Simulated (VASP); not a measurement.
# LaMg: cell size against the level of theory

Which functional gives the lattice of LaMg as experiment finds it, and is a dearer one worth its cost? The levels: PBEsol, LDA, PBE, r2SCAN and PBEsol + D3(BJ). The start is a cell from a database of measured crystal structures.

Calculated with VASP 6.6.1; PBEsol; plane waves and PAW (La, Mg), in the first sound run; inputs show where later runs differ.

### 1. Starting point

Before any relaxation, the start is as follows. It takes space group Pm-3m (No. 221, cubic). The conventional cell has a = 3.960 Å, b = 3.960 Å, c = 3.960 Å, α = 90.00°, β = 90.00°, γ = 90.00°. Nearest to La lie 8 Mg at 3.43 Å. Nearest to Mg lie 8 La at 3.43 Å. Farther neighbours are not listed.

### 2. Relaxation with PBEsol

The start need not lie at this functional's minimum. ISIF = 3 frees volume, shape and positions, and EDIFFG sets the threshold on forces and stress at which the search stops. PBEsol restores the gradient expansion of exchange and is tuned for the cells of solids.

INCAR reads:

```
SYSTEM = LaMg
PREC = Accurate
ENCUT = 520
EDIFF = 1E-06
NELM = 100
ISMEAR = -1
SIGMA = 0.05
LREAL = .FALSE.
ALGO = Normal
GGA = PS
NBANDS = 12
LASPH = .TRUE.
LORBIT = 11
LWAVE = .FALSE.
LCHARG = .FALSE.
KPAR = 2
IBRION = 2
NSW = 60
ISIF = 3
EDIFFG = -0.01
```

POSCAR reads:

```
LaMg
1.0
    3.9600000000      0.0000000000      0.0000000000
    0.0000000000      3.9600000000      0.0000000000
    0.0000000000      0.0000000000      3.9600000000
La Mg
1 1
Direct
    0.0000000000      0.0000000000      0.0000000000
    0.5000000000      0.5000000000      0.5000000000
```

KPOINTS reads:

```
Automatic mesh
0
Gamma
6 6 6
0 0 0
```

PAW data sets: La and Mg (PBE family, release 64).

Launch:

```sh
$ mpirun -np 2 vasp_std
```

The program printed:

```text
[banner, memory and clock lines left out]
running    2 mpi-ranks, on    1 nodes
 distrk:  each k-point on    1 cores,    2 groups
 distr:  one band on    1 cores,    1 groups

 POSCAR found type information on POSCAR LaMg
 POSCAR found :  2 types and       2 ions
|                                                                             |
|               ----> ADVICE to this user running VASP <----                  |
|                                                                             |
|     You enforced a specific xc type in the INCAR file but a different       |
|     [... a line on the potential file left out ...]
|     I HOPE YOU KNOW WHAT YOU ARE DOING!                                     |
|                                                                             |

 LDA part: xc-table for (Slater+PW92), standard interpolation
 POSCAR, INCAR and KPOINTS ok, starting setup
 FFT: planning ... GRIDC
 FFT: planning ... GRID_SOFT
 FFT: planning ... GRID
 WAVECAR not read
 entering main loop
       N       E                     dE             d eps       ncg     rms          rms(c)
DAV:   1     0.116633025917E+03    0.11663E+03   -0.43057E+03   480   0.120E+03
DAV:   2     0.141184293160E+01   -0.11522E+03   -0.11274E+03   664   0.192E+02
DAV:   3    -0.664310807287E+01   -0.80550E+01   -0.79340E+01   620   0.851E+01
DAV:   4    -0.729784585520E+01   -0.65474E+00   -0.63683E+00   904   0.185E+01
DAV:   5    -0.731553093689E+01   -0.17685E-01   -0.17610E-01   724   0.309E+00    0.199E+00
DAV:   6    -0.726417622989E+01    0.51355E-01   -0.80450E-02   928   0.207E+00    0.121E+00
DAV:   7    -0.724247979419E+01    0.21696E-01   -0.35955E-02   896   0.999E-01    0.276E-01
DAV:   8    -0.724125025668E+01    0.12295E-02   -0.40005E-03   928   0.599E-01    0.616E-02
DAV:   9    -0.724136807002E+01   -0.11781E-03   -0.41594E-04   672   0.152E-01    0.275E-02
DAV:  10    -0.724141185889E+01   -0.43789E-04   -0.17035E-04   936   0.816E-02    0.259E-02
DAV:  11    -0.724140690690E+01    0.49520E-05   -0.66244E-06   864   0.233E-02    0.299E-02
DAV:  12    -0.724144175257E+01   -0.34846E-04   -0.91082E-04   632   0.230E-01    0.197E-02
DAV:  13    -0.724145120978E+01   -0.94572E-05   -0.57991E-05   816   0.891E-02    0.879E-03
DAV:  14    -0.724145158605E+01   -0.37627E-06   -0.34358E-06   792   0.123E-02
   1 F= -.72414516E+01 E0= -.72289498E+01  d E =-.724145E+01
 curvature:   0.00 expect dE= 0.000E+00 dE for cont linesearch  0.000E+00
 trial: gam= 0.00000 g(F)=  0.000E+00 g(S)=  0.119E-01 ort = 0.000E+00 (trialstep = 0.100E+01)
 search vector abs. value=  0.119E-01
 bond charge predicted
       N       E                     dE             d eps       ncg     rms          rms(c)
DAV:   1    -0.731559217955E+01   -0.74141E-01   -0.19430E+00   776   0.128E+01    0.118E+00
DAV:   2    -0.725832043936E+01    0.57272E-01   -0.17088E-01   828   0.443E+00    0.522E-01
DAV:   3    -0.724781009973E+01    0.10510E-01   -0.76368E-02   872   0.236E+00    0.116E-01
DAV:   4    -0.724750230259E+01    0.30780E-03   -0.55427E-03   888   0.710E-01    0.620E-02
DAV:   5    -0.724770561826E+01   -0.20332E-03   -0.12840E-03   888   0.286E-01    0.644E-02
DAV:   6    -0.724775893418E+01   -0.53316E-04   -0.25703E-04   872   0.134E-01    0.385E-02
DAV:   7    -0.724778096930E+01   -0.22035E-04   -0.27066E-04   868   0.145E-01    0.104E-02
DAV:   8    -0.724778814672E+01   -0.71774E-05   -0.70616E-05   884   0.709E-02    0.292E-03
DAV:   9    -0.724778796952E+01    0.17720E-06   -0.34297E-06   872   0.142E-02
   2 F= -.72477880E+01 E0= -.72349972E+01  d E =-.633638E-02
 trial-energy change:   -0.006336  1 .order   -0.006233   -0.011891   -0.000575
 step:   1.0481(harm=  1.0508)  dis= 0.00000  next Energy=    -7.247802 (dE=-0.635E-02)
 reached required accuracy - stopping structural energy minimisation
```

Wall time 32 s (2 MPI ranks of AMD EPYC 7R43, shared host); peak memory 0.3 GiB; 62 s of CPU time.

The logs omit lines about the potential files and the build; timing stands in the text.

From OUTCAR (step 2):

```text
ion  position               nearest neighbor table
   1  0.000  0.000  0.000-   2 3.43   2 3.43   2 3.43   2 3.43   2 3.43   2 3.43   2 3.43   2 3.43

  LATTYP: Found a simple cubic cell.
 ALAT       =     3.9600000000

 Subroutine GETGRP returns: Found 48 space group operations
 (whereof 48 operations were pure point group operations)

The static configuration has the point symmetry O_h .

 Found     20 irreducible k-points:

   k-points           NKPTS =     20   k-points in BZ     NKDIM =     20   number of bands    NBANDS=     12

   dimension x,y,z NGX =    30 NGY =   30 NGZ =   30
   dimension x,y,z NGXF=    60 NGYF=   60 NGZF=   60

   ENCUT  =  520.0 eV  38.22 Ry    6.18 a.u.   7.36  7.36  7.36*2*pi/ulx,y,z

   NELECT =      13.0000    total number of electrons

 k-points in reciprocal lattice and weights: Automatic mesh
   0.00000000  0.00000000  0.00000000       0.005
   0.16666667  0.00000000  0.00000000       0.028
   0.33333333  0.00000000  0.00000000       0.028
   0.50000000  0.00000000  0.00000000       0.014
   0.16666667  0.16666667  0.00000000       0.056
   0.33333333  0.16666667  0.00000000       0.111
   0.50000000  0.16666667  0.00000000       0.056
   0.33333333  0.33333333  0.00000000       0.056
   0.50000000  0.33333333  0.00000000       0.056
[...]
0.50000000  0.50000000  0.33333333       0.028
   0.50000000  0.50000000  0.50000000       0.005

 average (electrostatic) potential at core
       1 -98.6650       2 -35.3253

 E-fermi :   5.5539

 k-point     1 :       0.0000    0.0000    0.0000
  band No.  band energies     occupation
    ...
      3     -10.6669      2.00000
      4     -10.6669      2.00000
      5       0.7682      2.00000
      6       4.9839      1.99998
      7       4.9839      1.99998
      8       7.3688      0.00000
      9       7.3688      0.00000
     10       7.3688      0.00000
     11       7.4537      0.00000
     12       7.4537      0.00000

 k-point     2 :       0.1667    0.0000    0.0000
  band No.  band energies     occupation
    ...
      3     -10.6538      2.00000
      4     -10.6538      2.00000
      5       1.1524      2.00000
      6       5.1371      1.99952
      7       5.1554      1.99931
      8       7.2181      0.00000
      9       7.3320      0.00000
     10       7.3320      0.00000
     11       7.3963      0.00000
     12       7.4545      0.00000

 k-point     3 :       0.3333    0.0000    0.0000
  band No.  band energies     occupation
    ...
      3     -10.6272      2.00000
      4     -10.6272      2.00000
      5       2.1355      2.00000
      6       4.7648      2.00000
      7       5.5175      1.34829
      8       7.1117      0.00000
      9       7.1117      0.00000
     10       7.2118      0.00000
     11       7.2195      0.00000
     12       7.4628      0.00000

  Total       -0.0196089     -0.0196089     -0.0196089     -0.0000000      0.0000000     -0.0000000
  in kB       -0.5210504     -0.5210504     -0.5210504     -0.0000000      0.0000000     -0.0000000
  external PRESSURE =      -0.5210504 kB  Pullay stress =       0.0000000 kB

  energy-cutoff  :      520.00
  volume of cell :       60.30
      direct lattice vectors                 reciprocal lattice vectors
     3.921279967 -0.000000000  0.000000000     0.255018772 -0.000000000  0.000000000
     0.000000000  3.921279967  0.000000000     0.000000000  0.255018772 -0.000000000
    -0.000000000  0.000000000  3.921279967    -0.000000000 -0.000000000  0.255018772

 POSITION                                       TOTAL-FORCE (eV/Angst)
 -----------------------------------------------------------------------------------
      0.00000      0.00000      0.00000         0.000000     -0.000000      0.000000
      1.96064      1.96064      1.96064        -0.000000      0.000000      0.000000
 -----------------------------------------------------------------------------------
    total drift:                               -0.000000     -0.000000     -0.000000

  FREE ENERGIE OF THE ION-ELECTRON SYSTEM (eV)
  ---------------------------------------------------
  free  energy   TOTEN  =        -7.2477879695 eV

  energy  without entropy=       -7.2222065088  energy(sigma->0) =       -7.23499724

 reached required accuracy - stopping structural energy minimisation

 total charge
# of ion       s       p       d       f       tot
--------------------------------------------------
    1        2.071   5.575   0.823   0.073   8.541
    2        0.243   0.123   0.010   0.000   0.376
--------------------------------------------------
tot          2.314   5.698   0.833   0.073   8.918

[... 3 further parts left out ...]
```

CONTCAR:

```
LaMg
   1.00000000000000
     3.9212799672348932   -0.0000000000000000    0.0000000000000000
     0.0000000000000000    3.9212799672348932    0.0000000000000000
    -0.0000000000000000    0.0000000000000000    3.9212799672348932
  La              Mg
     1     1
Direct
     0.0000000000000000    0.0000000000000000    0.0000000000000000
     0.5000000000000000    0.5000000000000000    0.5000000000000000
```

This run has no spin polarisation. Its electron count is odd, so without a moment it is a metal by construction. The k-mesh is coarse for a metal. The PAW data sets were made with PBE, which is usual practice but a small mismatch for other functionals. The run keeps the 48 symmetry operations of its start, so it cannot find a distortion of lower symmetry.

Step by step:

```csv
step,energy less that of the first step (eV),largest force (eV/Å),pressure (GPa),volume (Å³)
1,0.0000,0.0000,-1.05,62.10
2,-0.0063,0.0000,-0.05,60.30
```

```csv
"conventional cell, symmetrised",before,after,change
a (Å),3.960,3.921,-1.0 %
b (Å),3.960,3.921,-1.0 %
c (Å),3.960,3.921,-1.0 %
volume (Å³/atom),31.05,30.15,-2.9 %
```

The relaxed structure:

```cif
data_structure
_symmetry_space_group_name_H-M 'P 1'
_symmetry_Int_Tables_number 1
_cell_length_a 3.9213
_cell_length_b 3.9213
_cell_length_c 3.9213
_cell_angle_alpha 90.000
_cell_angle_beta 90.000
_cell_angle_gamma 90.000
_cell_volume 60.30
loop_
_atom_site_label
_atom_site_type_symbol
_atom_site_fract_x
_atom_site_fract_y
_atom_site_fract_z
_atom_site_occupancy
La1 La 0.00000 0.00000 0.00000 1
Mg2 Mg 0.50000 0.50000 0.50000 1
```

Numbers from this step:

* electrons: 13
* bands: 12
* irreducible k-points: 20
* symmetry operations: 48
* free energy (TOTEN): -7.248 eV
* energy at zero smearing: -7.235 eV
* Fermi energy: 5.554 eV
* pressure: -0.05211 GPa
* metallic: yes
* SCF cycles over all ionic steps: 23

It ends with forces that vanish by symmetry and a pressure of -0.05 GPa. The volume lies -2.9 % from that of the database's start, which holds the thermal and zero-point expansion of its experiment. The conventional cell has a = 3.921 Å.

### 3. Relaxation with LDA

This step: LDA; plane waves and PAW (La, Mg) (VASP 6.6.1).

LDA, the lowest rung, knows the local density alone.

Changes to INCAR since step 2:

```diff
@@ -9,3 +9,3 @@
 ALGO = Normal
-GGA = PS
+GGA = CA
 NBANDS = 12
```

POSCAR is that of step 2.

KPOINTS is that of step 2.

Launch:

```sh
$ mpirun -np 2 vasp_std
```

The program printed:

```text
[banner, memory and clock lines left out]
running    2 mpi-ranks, on    1 nodes
 distrk:  each k-point on    1 cores,    2 groups
 distr:  one band on    1 cores,    1 groups

 POSCAR found type information on POSCAR LaMg
 POSCAR found :  2 types and       2 ions
 [... a notice as in an earlier step ...]

 LDA part: xc-table for (Slater(with rela. corr.)+CA(PZ))
 , standard interpolation
 POSCAR, INCAR and KPOINTS ok, starting setup
 FFT: planning ... GRIDC
 FFT: planning ... GRID_SOFT
 FFT: planning ... GRID
 WAVECAR not read
 entering main loop
       N       E                     dE             d eps       ncg     rms          rms(c)
DAV:   1     0.115573742035E+03    0.11557E+03   -0.43072E+03   480   0.120E+03
DAV:   2     0.118640564631E+01   -0.11439E+03   -0.11189E+03   664   0.191E+02
DAV:   3    -0.687333245435E+01   -0.80597E+01   -0.79333E+01   612   0.845E+01
DAV:   4    -0.756010155672E+01   -0.68677E+00   -0.66793E+00   912   0.190E+01
DAV:   5    -0.757913272015E+01   -0.19031E-01   -0.18939E-01   756   0.313E+00    0.196E+00
DAV:   6    -0.753006161133E+01    0.49071E-01   -0.79558E-02   920   0.193E+00    0.120E+00
DAV:   7    -0.751080988671E+01    0.19252E-01   -0.28465E-02   872   0.682E-01    0.275E-01
DAV:   8    -0.750922781926E+01    0.15821E-02   -0.24464E-03   924   0.408E-01    0.387E-02
DAV:   9    -0.750918579661E+01    0.42023E-04   -0.12274E-04   736   0.683E-02    0.124E-02
DAV:  10    -0.750918223139E+01    0.35652E-05   -0.22650E-05   896   0.491E-02    0.333E-03
DAV:  11    -0.750918203967E+01    0.19172E-06   -0.62073E-07   712   0.605E-03
   1 F= -.75091820E+01 E0= -.74961917E+01  d E =-.750918E+01
 curvature:   0.00 expect dE= 0.000E+00 dE for cont linesearch  0.000E+00
 trial: gam= 0.00000 g(F)=  0.000E+00 g(S)=  0.596E-01 ort = 0.000E+00 (trialstep = 0.100E+01)
 search vector abs. value=  0.596E-01
 bond charge predicted
       N       E                     dE             d eps       ncg     rms          rms(c)
DAV:   1    -0.788676004182E+01   -0.37758E+00   -0.10014E+01   772   0.298E+01    0.266E+00
DAV:   2    -0.759682284174E+01    0.28994E+00   -0.82562E-01   788   0.104E+01    0.120E+00
DAV:   3    -0.754136813465E+01    0.55455E-01   -0.44740E-01   864   0.561E+00    0.352E-01
DAV:   4    -0.753908502106E+01    0.22831E-02   -0.32731E-02   848   0.189E+00    0.177E-01
DAV:   5    -0.754052598572E+01   -0.14410E-02   -0.58620E-03   852   0.572E-01    0.170E-01
DAV:   6    -0.754022517878E+01    0.30081E-03   -0.23186E-03   860   0.476E-01    0.232E-02
DAV:   7    -0.754022488851E+01    0.29027E-06   -0.67805E-05   912   0.672E-02    0.725E-03
DAV:   8    -0.754022465887E+01    0.22965E-06   -0.61020E-06   884   0.214E-02
   2 F= -.75402247E+01 E0= -.75269470E+01  d E =-.310426E-01
 trial-energy change:   -0.031043  1 .order   -0.030297   -0.059562   -0.001032
 step:   1.0164(harm=  1.0176)  dis= 0.00000  next Energy=    -7.540233 (dE=-0.311E-01)
 reached required accuracy - stopping structural energy minimisation
```

The job ended after 22 s (2 MPI ranks; peak memory 0.26 GiB; 42 s of CPU time).

Parts of OUTCAR (step 3):

```text
The static configuration has the point symmetry O_h .

 Found     20 irreducible k-points:

   NELECT =      13.0000    total number of electrons

 E-fermi :   5.7137

 k-point     1 :       0.0000    0.0000    0.0000
  band No.  band energies     occupation
    ...
      3     -10.3623      2.00000
      4     -10.3623      2.00000
      5       0.8895      2.00000
      6       5.0934      1.99999
      7       5.0934      1.99999
      8       7.5282      0.00000
      9       7.5282      0.00000
     10       7.5282      0.00000
     11       7.6055      0.00000
     12       7.6055      0.00000

 k-point     2 :       0.1667    0.0000    0.0000
  band No.  band energies     occupation
    ...
      3     -10.3472      2.00000
      4     -10.3472      2.00000
      5       1.2906      2.00000
      6       5.2508      1.99981
      7       5.3014      1.99948
      8       7.3705      0.00000
      9       7.4948      0.00000
     10       7.4948      0.00000
     11       7.5455      0.00000
     12       7.6073      0.00000

  Total       -0.0157210     -0.0157210     -0.0157210      0.0000000     -0.0000000      0.0000000
  in kB       -0.4334450     -0.4334450     -0.4334450      0.0000000     -0.0000000      0.0000000
  external PRESSURE =      -0.4334450 kB  Pullay stress =       0.0000000 kB

  energy-cutoff  :      520.00
  volume of cell :       58.11
      direct lattice vectors                 reciprocal lattice vectors
     3.873340137 -0.000000000  0.000000000     0.258175106  0.000000000 -0.000000000
    -0.000000000  3.873340137 -0.000000000     0.000000000  0.258175106 -0.000000000
     0.000000000  0.000000000  3.873340137    -0.000000000  0.000000000  0.258175106

 POSITION                                       TOTAL-FORCE (eV/Angst)
 -----------------------------------------------------------------------------------
      0.00000      0.00000      0.00000        -0.000000     -0.000000      0.000000
      1.93667      1.93667      1.93667         0.000000      0.000000      0.000000
 -----------------------------------------------------------------------------------
    total drift:                               -0.000000     -0.000000     -0.000000

  FREE ENERGIE OF THE ION-ELECTRON SYSTEM (eV)
  ---------------------------------------------------
  free  energy   TOTEN  =        -7.5402246589 eV

  energy  without entropy=       -7.5136692518  energy(sigma->0) =       -7.52694696

 total charge
# of ion       s       p       d       f       tot
--------------------------------------------------
    1        2.080   5.557   0.856   0.082   8.575
    2        0.255   0.130   0.011   0.000   0.396
--------------------------------------------------
tot          2.335   5.687   0.868   0.082   8.971

[... 8 parts as in an earlier step ...]

[... 5 further parts left out ...]
```

CONTCAR:

```
LaMg
   1.00000000000000
     3.8733401367476286   -0.0000000000000000    0.0000000000000000
    -0.0000000000000000    3.8733401367476286   -0.0000000000000000
     0.0000000000000000    0.0000000000000000    3.8733401367476286
  La              Mg
     1     1
Direct
     0.0000000000000000    0.0000000000000000    0.0000000000000000
     0.5000000000000000    0.5000000000000000    0.5000000000000000
```

The PAW data sets were made with PBE, though LDA sets exist; this is a small mismatch.

Relaxation path:

```csv
step,energy less that of the first step (eV),largest force (eV/Å),pressure (GPa),volume (Å³)
1,0.0000,0.0000,-2.34,62.10
2,-0.0310,0.0000,-0.04,58.11
```

```csv
"conventional cell, symmetrised",before,after,change
a (Å),3.960,3.873,-2.2 %
b (Å),3.960,3.873,-2.2 %
c (Å),3.960,3.873,-2.2 %
volume (Å³/atom),31.05,29.06,-6.4 %
```

The relaxed structure:

```cif
data_structure
_symmetry_space_group_name_H-M 'P 1'
_symmetry_Int_Tables_number 1
_cell_length_a 3.8733
_cell_length_b 3.8733
_cell_length_c 3.8733
_cell_angle_alpha 90.000
_cell_angle_beta 90.000
_cell_angle_gamma 90.000
_cell_volume 58.11
loop_
_atom_site_label
_atom_site_type_symbol
_atom_site_fract_x
_atom_site_fract_y
_atom_site_fract_z
_atom_site_occupancy
La1 La 0.00000 0.00000 0.00000 1
Mg2 Mg 0.50000 0.50000 0.50000 1
```

Numbers from this step:

```
free energy (TOTEN)             : -7.540 eV
energy at zero smearing         : -7.527 eV
Fermi energy                    : 5.714 eV
pressure                        : -0.04334 GPa
SCF cycles over all ionic steps : 19
```

It ends at 29.06 Å³/atom, -6.4 % from the start, with -0.04 GPa left. The conventional cell has a = 3.873 Å.

(Continued in part 2 of 2.)

[Lines on the potential files, build, host, timing and source positions are cut from VASP's logs without a mark.]

[Logs are printed without paths, hosts, clocks, repeated set-up lines and the standing remarks that a program may print on its own settings, such as how far it seeks lower states.]

[Hosts, paths, dates, database ids (printed as entryN), source tags and the programs' standing remarks are cut or masked in the printed files.]

[A measured line is paired with the nearest computed mode of its activity, which favours agreement.]

[In band tables of VASP the shares of atoms and orbitals are scaled to a sum of 1 inside the atoms' spheres.]
